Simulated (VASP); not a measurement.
# ScZn (Pm-3m) in VASP: notebook

ScZn is run at these levels: PBEsol; tasks: single point, relaxation of cell and atoms.

Everything below comes from runs of VASP 6.6.1. Logs are shortened: lines on timing, memory, paths and dates and some standing lists are left out, and cuts for length are marked.

## (1) The cell of the first run

The structure is cubic, space group Pm-3m (No. 221). The conventional cell has a = 3.302 Å, b = 3.302 Å, c = 3.302 Å, α = 90.00°, β = 90.00°, γ = 90.00°. Sc (site symmetry m-3m) has 8 Zn at 2.86 Å and 6 Sc at 3.30 Å within 3.8 Å. Zn (site symmetry m-3m) has 8 Sc at 2.86 Å and 6 Zn at 3.30 Å within 3.8 Å.

## (2) Single point, PBEsol

INCAR reads:

```
SYSTEM = ScZn
PREC = Accurate
ENCUT = 520
EDIFF = 1E-7
ISMEAR = -1
SIGMA = 0.05
LREAL = .False.
LASPH = .True.
NELM = 60
ALGO = Normal
ISIF = 2
LWAVE = .False.
LCHARG = .False.
GGA = PS
NBANDS = 18
```

KPOINTS reads:

```
Automatic mesh
0
Gamma
  12 12 12
  0 0 0
```

POSCAR reads:

```
ScZn
1.0
    3.3016046863      0.0000000000      0.0000000000
    0.0000000000      3.3016046863      0.0000000000
    0.0000000000      0.0000000000      3.3016046863
Sc Zn
1 1
Direct
    0.0000000000      0.0000000000      0.0000000000
    0.5000000000      0.5000000000      0.5000000000
```

Potentials or basis: VASP PAW PBE potentials, release 64 (Sc_sv, Zn).

The run is started by

```bash
$ cat potpaw_PBE.64/Sc_sv/POTCAR potpaw_PBE.64/Zn/POTCAR > POTCAR
$ mpirun -np 1 vasp_std > vasp.out
```

OUTCAR:

```text
SYSTEM = ScZn
   PREC = Accurate
   ENCUT = 520
   EDIFF = 1E-7
   ISMEAR = -1
   LREAL = .False.
   LASPH = .True.
   NELM = 60
   ISIF = 2
   GGA = PS

 ion  position               nearest neighbor table
   1  0.000  0.000  0.000-   2 2.86   2 2.86   2 2.86   2 2.86   2 2.86   2 2.86   2 2.86   2 2.86

   2  0.500  0.500  0.500-   1 2.86   1 2.86   1 2.86   1 2.86   1 2.86   1 2.86   1 2.86   1 2.86

  LATTYP: Found a simple cubic cell.
 ALAT       =     3.3016046863

  Lattice vectors:

 A1 = (   3.3016046863,   0.0000000000,   0.0000000000)
 A2 = (   0.0000000000,   3.3016046863,   0.0000000000)
 A3 = (   0.0000000000,   0.0000000000,   3.3016046863)

Analysis of symmetry for initial positions (statically):
=====================================================================
 Subroutine PRICEL returns:
 Original cell was already a primitive cell.

 Routine SETGRP: Setting up the symmetry group for a
 simple cubic supercell.

 Subroutine GETGRP returns: Found 48 space group operations
[... 9 lines left out ...]

 Routine SETGRP: Setting up the symmetry group for a
 simple cubic supercell.

 Subroutine GETGRP returns: Found 48 space group operations
[... 11 lines left out ...]
                                     Primitive cell

  volume of cell :      35.9895

  direct lattice vectors                    reciprocal lattice vectors
     3.301604686  0.000000000  0.000000000     0.302883021  0.000000000  0.000000000
     0.000000000  3.301604686  0.000000000     0.000000000  0.302883021  0.000000000
     0.000000000  0.000000000  3.301604686     0.000000000  0.000000000  0.302883021

  length of vectors
     3.301604686  3.301604686  3.301604686     0.302883021  0.302883021  0.302883021

  position of ions in fractional coordinates (direct lattice)
     0.000000000  0.000000000  0.000000000
     0.500000000  0.500000000  0.500000000

  ion indices of the primitive-cell ions
   primitive index   ion index
                 1           1
                 2           2

----------------------------------------------------------------------------------------

 KPOINTS: Automatic mesh

Automatic generation of k-mesh.
 Grid dimensions read from file:
 generate k-points for:   12   12   12

 Generating k-lattice:

  Cartesian coordinates                     Fractional coordinates (reciprocal lattice)
     0.025240252  0.000000000  0.000000000     0.083333333  0.000000000  0.000000000
     0.000000000  0.025240252  0.000000000     0.000000000  0.083333333  0.000000000
     0.000000000  0.000000000  0.025240252     0.000000000  0.000000000  0.083333333

  Length of vectors
     0.025240252  0.025240252  0.025240252

  Shift w.r.t. Gamma in fractional coordinates (k-lattice)
     0.000000000  0.000000000  0.000000000

 Subroutine IBZKPT returns following result:
 ===========================================

 Found     84 irreducible k-points:

 Following reciprocal coordinates:
            Coordinates               Weight
  0.000000  0.000000  0.000000      1.000000
  0.083333  0.000000  0.000000      6.000000
  0.166667  0.000000  0.000000      6.000000
  0.250000  0.000000  0.000000      6.000000
  0.333333  0.000000  0.000000      6.000000
  0.416667  0.000000  0.000000      6.000000
[... 16 lines left out ...]
  0.333333  0.333333  0.000000     12.000000
  0.416667  0.333333  0.000000     24.000000
 [... further k-points ...]
   k-points           NKPTS =     84   k-points in BZ     NKDIM =     84   number of bands    NBANDS=     18
   number of dos      NEDOS =    301   number of ions     NIONS =      2
   total plane-waves  NPLWV =  21952
   dimension x,y,z NGX =    28 NGY =   28 NGZ =   28
   dimension x,y,z NGXF=    56 NGYF=   56 NGZF=   56
   ions per type =               1   1
   NGX,Y,Z   is equivalent  to a cutoff of  14.10, 14.10, 14.10 a.u.
   NGXF,Y,Z  is equivalent  to a cutoff of  28.20, 28.20, 28.20 a.u.
 SYSTEM =  ScZn
   PREC   = accura    normal or accurate (medium, high low for compatibility)
   ISTART =      0    job   : 0-new  1-cont  2-samecut
   ICHARG =      2    charge: 1-file 2-atom 10-const
   ISPIN  =      1    spin polarized calculation?
   LNONCOLLINEAR =      F non collinear calculations
   LSORBIT =      F    spin-orbit coupling
   LASPH  =      T    aspherical Exc in radial PAW
   ENCUT  =  520.0 eV  38.22 Ry    6.18 a.u.   6.14  6.14  6.14*2*pi/ulx,y,z
   NELM   =     60;   NELMIN=  2; NELMDL= -5     # of ELM steps
   EDIFF  = 0.1E-06   stopping-criterion for ELM
   LREAL  =      F    real-space projection
   EDIFFG = 0.1E-05   stopping-criterion for IOM
   NSW    =      0    number of steps for IOM
   IBRION =     -1    ionic relax: 0-MD 1-quasi-New 2-CG
   NFREE  =      0    steps in history (QN), initial steepest desc. (CG)
   ISIF   =      2    stress and relaxation
   ISYM   =      2    0-nonsym 1-usesym 2-fastsym
   POTIM  = 0.5000    time-step for ionic-motion
   TEBEG  =    0.0;   TEEND  =   0.0 temperature during run
   PSTRESS=    0.0 pullay stress
   NELECT =      23.0000    total number of electrons
   NUPDOWN=      -1.0000    fix difference up-down
   EMIN   =  10.00;   EMAX   =-10.00  energy-range for DOS
   EFERMI =   0.00;   METHOD = LEGACY
   ISMEAR =    -1;   SIGMA  =   0.05  broadening in eV -4-tet -1-fermi 0-gaus
   EFERMI_NEDOS =   21; number of points for ismear=-14 and -15
   IALGO  =     38    algorithm
   IMIX   =      4    mixing-type and parameters
     AMIX     =   0.40;   BMIX     =  1.00
     AMIX_MAG =   1.60;   BMIX_MAG =  1.00
  volume/ion in A,a.u.               =      17.99       121.43
  Fermi-wavevector in a.u.,A,eV,Ry     =   1.410130  2.664759 27.054716  1.988466
  Thomas-Fermi vector in A             =   2.532115
   LORBIT       =      0    0 simple, 1 ext, 2 COOP (PROOUT), +10 PAW based schemes
   GGA     = PS    functional components
   LHFCALC =     F    Hartree Fock is set to
   AEXX    =    0.0000 exact exchange contribution
   IVDW    =     0    specifies the selected vdW correction
   LEPSILON=     F    determine dielectric tensor
   LRPA    =     F    only Hartree local field effects (RPA)
 non-spin polarized calculation
  energy-cutoff  :      520.00
  volume of cell :       35.99
 maximum number of plane-waves:       992
 NGX is ok and might be reduce to    28
   NGX = 13   NGY = 13   NGZ = 13

 number of electron      23.0000013 magnetization

 Free energy of the ion-electron system (eV)
  ---------------------------------------------------
  ext. energy  EPLUGINS =         0.00000000
  ---------------------------------------------------
  free energy    TOTEN  =        -8.96865614 eV

  energy without entropy =       -8.95164109  energy(sigma->0) =       -8.96014862

 E-fermi :   3.7793     XC(G=0): -11.1376

 val. band max:        3.7766055425   @ k =   0.3333   0.2500   0.0000
 cond. band min:       3.7883506265   @ k =   0.1667   0.1667   0.0000
 fundamental gap:      0.0117450840
 Fermi energy:         3.7792694617

 k-point     1 :       0.0000    0.0000    0.0000
  band No.  band energies     occupation
      1     -45.5487      2.00000
      2     -24.1816      2.00000
      3     -24.1816      2.00000
      4     -24.1816      2.00000
      5      -4.0043      2.00000
      6      -3.4303      2.00000
[... 10 lines left out ...]
     17       9.3907      0.00000
     18       9.3907      0.00000

 k-point     2 :       0.0833    0.0000    0.0000
  band No.  band energies     occupation
      1     -45.5474      2.00000
      2     -24.1961      2.00000
      3     -24.1805      2.00000
      4     -24.1805      2.00000
      5      -3.8971      2.00000
      6      -3.4236      2.00000
[... 10 lines left out ...]
     17       9.7099      0.00000
     18       9.7099      0.00000

 k-point     3 :       0.1667    0.0000    0.0000
  band No.  band energies     occupation
      1     -45.5440      2.00000
      2     -24.2355      2.00000
      3     -24.1772      2.00000
      4     -24.1772      2.00000
      5      -3.5996      2.00000
      6      -3.4053      2.00000
[... 10 lines left out ...]
     17      10.4649      0.00000
     18      10.4649      0.00000

 k-point     4 :       0.2500    0.0000    0.0000
  band No.  band energies     occupation
      1     -45.5393      2.00000
      2     -24.2887      2.00000
      3     -24.1727      2.00000
      4     -24.1727      2.00000
      5      -3.3802      2.00000
      6      -3.3776      2.00000
[... 10 lines left out ...]
     17      11.4349      0.00000
     18      11.4349      0.00000

 k-point     5 :       0.3333    0.0000    0.0000
  band No.  band energies     occupation
      1     -45.5345      2.00000
      2     -24.3415      2.00000
      3     -24.1683      2.00000
      4     -24.1683      2.00000
      5      -3.3551      2.00000
      6      -3.3059      2.00000
[... 10 lines left out ...]
     17      12.5324      0.00000
     18      12.5324      0.00000

 k-point     6 :       0.4167    0.0000    0.0000
  band No.  band energies     occupation
      1     -45.5311      2.00000
      2     -24.3798      2.00000
      3     -24.1650      2.00000
      4     -24.1650      2.00000
      5      -3.3366      2.00000
      6      -3.2639      2.00000
[... 307 lines left out ...]
 k-point    21 :       0.4167    0.2500    0.0000
  band No.  band energies     occupation
      1     -45.5221      2.00000
      2     -24.3642      2.00000
      3     -24.2651      2.00000
      4     -24.1554      2.00000
      5      -3.3327      2.00000
      6      -3.3211      2.00000
[... 10 lines left out ...]
     17      10.2255      0.00000
     18      12.4538      0.00000

 k-point    22 :       0.5000    0.2500    0.0000
  band No.  band energies     occupation
      1     -45.5208      2.00000
      2     -24.3776      2.00000
      3     -24.2634      2.00000
      4     -24.1541      2.00000
      5      -3.3325      2.00000
      6      -3.3258      2.00000
[... 10 lines left out ...]
     17      10.6109      0.00000
     18      11.9294      0.00000

 k-point    23 :       0.3333    0.3333    0.0000
  band No.  band energies     occupation
      1     -45.5209      2.00000
      2     -24.3228      2.00000
      3     -24.3169      2.00000
      4     -24.1541      2.00000
      5      -3.3580      2.00000
      6      -3.3323      2.00000
[... 10 lines left out ...]
     17       9.4521      0.00000
     18      12.3122      0.00000

 k-point    24 :       0.4167    0.3333    0.0000
  band No.  band energies     occupation
      1     -45.5175      2.00000
      2     -24.3563      2.00000
      3     -24.3145      2.00000
      4     -24.1506      2.00000
      5      -3.3879      2.00000
      6      -3.3357      2.00000
[... 10 lines left out ...]
     17       9.6757      0.00000
     18      11.3977      0.00000

 [... further k-points ...]
[... 5 lines left out ...]
  --------------------------------------------------------------------------------------
  -------------------------------------------------------------------------------------
  Total        0.0432380      0.0432380      0.0432380     -0.0000000      0.0000000     -0.0000000
  in kB        1.9248703      1.9248703      1.9248703     -0.0000000      0.0000000     -0.0000000
  external PRESSURE =       1.9248703 kB  Pullay stress =       0.0000000 kB

 VOLUME and BASIS-vectors are now :
 -----------------------------------------------------------------------------
  energy-cutoff  :      520.00
  volume of cell :       35.99
      direct lattice vectors                 reciprocal lattice vectors
     3.301604686  0.000000000  0.000000000     0.302883021  0.000000000  0.000000000
     0.000000000  3.301604686  0.000000000     0.000000000  0.302883021  0.000000000
     0.000000000  0.000000000  3.301604686     0.000000000  0.000000000  0.302883021

 POSITION                                       TOTAL-FORCE (eV/Angst)
 -----------------------------------------------------------------------------------
      0.00000      0.00000      0.00000         0.000000      0.000000      0.000000
      1.65080      1.65080      1.65080         0.000000      0.000000      0.000000
 -----------------------------------------------------------------------------------
    total drift:                                0.000000      0.000000      0.000000

  FREE ENERGIE OF THE ION-ELECTRON SYSTEM (eV)
  ---------------------------------------------------
  free  energy   TOTEN  =        -8.9686561410 eV

  energy  without entropy=       -8.9516410948  energy(sigma->0) =       -8.96014862
```

It took 1.7 min on 1 thread of Oxide Virtual Turin-like, shared host; peak memory 0.17 GiB.

Results:

- Free energy: -8.9687 eV
- Pressure: 0.2 GPa

Levels at points of the mesh, in eV from the Fermi level:
```
           k point  band 9  band 10  band 11  band 12  band 13  band 14  band 15  band 16
(0.00, 0.00, 0.00)   -6.88    -6.88     0.09     0.09     3.08     3.08     3.08     5.61
(0.50, 0.00, 0.00)   -6.85    -4.43    -3.70     0.37     1.26     1.26     3.10     4.11
(0.50, 0.50, 0.00)   -6.70    -3.61    -0.57    -0.57     0.28     2.23     2.23     3.83
(0.50, 0.50, 0.50)   -6.69    -1.76    -1.76    -1.76     0.95     3.90     3.90     5.22
```

Caveat: the PAW data sets were made with another functional, which shifts forces and pressure a little.

## (3) Relaxation of cell and atoms, PBEsol

This run uses another cell than the first one, of 18.80 Å³/atom, 1.045 times its volume.

INCAR reads:

```
ALGO = Normal
EDIFF = 1E-6
EDIFFG = -0.03
ENCUT = 600
GGA = PS
IBRION = 2
ISIF = 3
ISMEAR = -1
LASPH = T
LCHARG = F
LREAL = F
LWAVE = F
NELM = 80
NSW = 80
PREC = Accurate
SIGMA = 0.05
```

KPOINTS reads:

```
k-points
0
Gamma
  12 12 12
```

POSCAR reads:

```
ScZn
1.0
    3.3500000000      0.0000000000      0.0000000000
    0.0000000000      3.3500000000      0.0000000000
    0.0000000000      0.0000000000      3.3500000000
Sc Zn
1 1
Direct
    0.0000000000      0.0000000000      0.0000000000
    0.5000000000      0.5000000000      0.5000000000
```

Potentials or basis: VASP PAW PBE potentials, release 64 (Sc_sv, Zn).

The run is started by

```bash
$ cat potpaw_PBE.64/Sc_sv/POTCAR potpaw_PBE.64/Zn/POTCAR > POTCAR
$ mpirun -np 1 vasp_std > vasp.out
```

OUTCAR:

```text
EDIFF = 1E-6
   EDIFFG = -0.03
   ENCUT = 600
   GGA = PS
   IBRION = 2
   ISIF = 3
   ISMEAR = -1
   LASPH = T
   LREAL = F
   NELM = 80
   NSW = 80
   PREC = Accurate

 ion  position               nearest neighbor table
   1  0.000  0.000  0.000-   2 2.90   2 2.90   2 2.90   2 2.90   2 2.90   2 2.90   2 2.90   2 2.90

   2  0.500  0.500  0.500-   1 2.90   1 2.90   1 2.90   1 2.90   1 2.90   1 2.90   1 2.90   1 2.90

  LATTYP: Found a simple cubic cell.
 ALAT       =     3.3500000000

  Lattice vectors:

 A1 = (   3.3500000000,   0.0000000000,   0.0000000000)
 A2 = (   0.0000000000,   3.3500000000,   0.0000000000)
 A3 = (   0.0000000000,   0.0000000000,   3.3500000000)

Analysis of symmetry for initial positions (statically):
=====================================================================
 Subroutine PRICEL returns:
 Original cell was already a primitive cell.

[... 191 lines left out ...]
     11       3.6076      0.26852
     12       3.6076      0.26852
     13       6.4301      0.00000
     14       6.4301      0.00000
[... 486 lines left out ...]
--------------------------------------- Ionic step        3  -------------------------------------------

 number of electron      23.0000011 magnetization

 Free energy of the ion-electron system (eV)
  ---------------------------------------------------
  ext. energy  EPLUGINS =         0.00000000
  ---------------------------------------------------
  free energy    TOTEN  =        -8.96939438 eV

  energy without entropy =       -8.95238874  energy(sigma->0) =       -8.96089156

 E-fermi :   3.7638     XC(G=0): -11.1253

 val. band max:        3.7603969310   @ k =   0.3333   0.2500   0.0000
 cond. band min:       3.7729804284   @ k =   0.1667   0.1667   0.0000
 fundamental gap:      0.0125834974
 Fermi energy:         3.7637576037

 k-point     1 :       0.0000    0.0000    0.0000
  band No.  band energies     occupation
      1     -45.5706      2.00000
      2     -24.2043      2.00000
      3     -24.2043      2.00000
      4     -24.2043      2.00000
      5      -4.0099      2.00000
      6      -3.4413      2.00000
      7      -3.4413      2.00000
      8      -3.1179      2.00000
      9      -3.1179      2.00000
     10      -3.1179      2.00000
     11       3.8532      0.28621
     12       3.8532      0.28621
     13       6.8302      0.00000
     14       6.8302      0.00000
[... 444 lines left out ...]
  FREE ENERGIE OF THE ION-ELECTRON SYSTEM (eV)
  ---------------------------------------------------
  free  energy   TOTEN  =        -8.9693943850 eV

  energy  without entropy=       -8.9523887397  energy(sigma->0) =       -8.96089156

 reached required accuracy - stopping structural energy minimisation
```

OSZICAR:

```text
N       E                     dE             d eps       ncg     rms          rms(c)
DAV:   1     0.167139200508E+03    0.16714E+03   -0.12048E+04  2552   0.208E+03
DAV:   2    -0.322842846629E+01   -0.17037E+03   -0.16902E+03  2534   0.485E+02
DAV:   3    -0.101079968957E+02   -0.68796E+01   -0.68168E+01  3969   0.111E+02
[... 24 lines left out ...]
DAV:   3    -0.897071062933E+01    0.39864E-02   -0.12942E-02  3418   0.168E+00    0.254E-01
DAV:   4    -0.896984833525E+01    0.86229E-03   -0.71773E-04  3423   0.424E-01    0.150E-01
DAV:   5    -0.896939101643E+01    0.45732E-03   -0.39741E-04  3164   0.262E-01    0.124E-02
DAV:   6    -0.896939352987E+01   -0.25134E-05   -0.31530E-05  2791   0.589E-02    0.813E-03
DAV:   7    -0.896939438498E+01   -0.85511E-06   -0.36289E-06  2633   0.178E-02
   3 F= -.89693944E+01 E0= -.89608916E+01  d E =-.155239E-01
```

Wall time 3.8 min (1 thread of Oxide Virtual Turin-like, shared host); peak memory 0.18 GiB.

Results:

```
Free energy                            : -8.9694 eV
Relaxed volume                         : 18.04 Å³/atom
Relaxed cell                           : a = 3.304 Å, b = 3.304 Å, c = 3.304 Å, α = 90.00°, β = 90.00°, γ = 90.00°
Space group after relaxing (to 0.05 Å) : Pm-3m (No. 221)
Energy gained by relaxing              : 7.8 meV/atom
Ionic steps                            : 3
Pressure after relaxing                : -0.1 GPa
```

The path:
| step | energy change (eV) | largest force (eV/Å) | pressure (GPa) | volume (Å³) |
| --- | --- | --- | --- | --- |
| 1 | 0.0000 | 0.0000 | -3.19 | 37.60 |
| 2 | -0.0138 | 0.0000 | 1.18 | 35.59 |
| 3 | -0.0155 | 0.0000 | -0.10 | 36.08 |

Final structure:
```xyz
2
Lattice="3.3044 0.0000 0.0000 0.0000 3.3044 0.0000 0.0000 0.0000 3.3044" Properties=species:S:1:pos:R:3 pbc="T T T"
Sc    0.0000    0.0000    0.0000
Zn    1.6522    1.6522    1.6522
```

Caveat: the PAW data sets were made with another functional, which shifts forces and pressure a little.
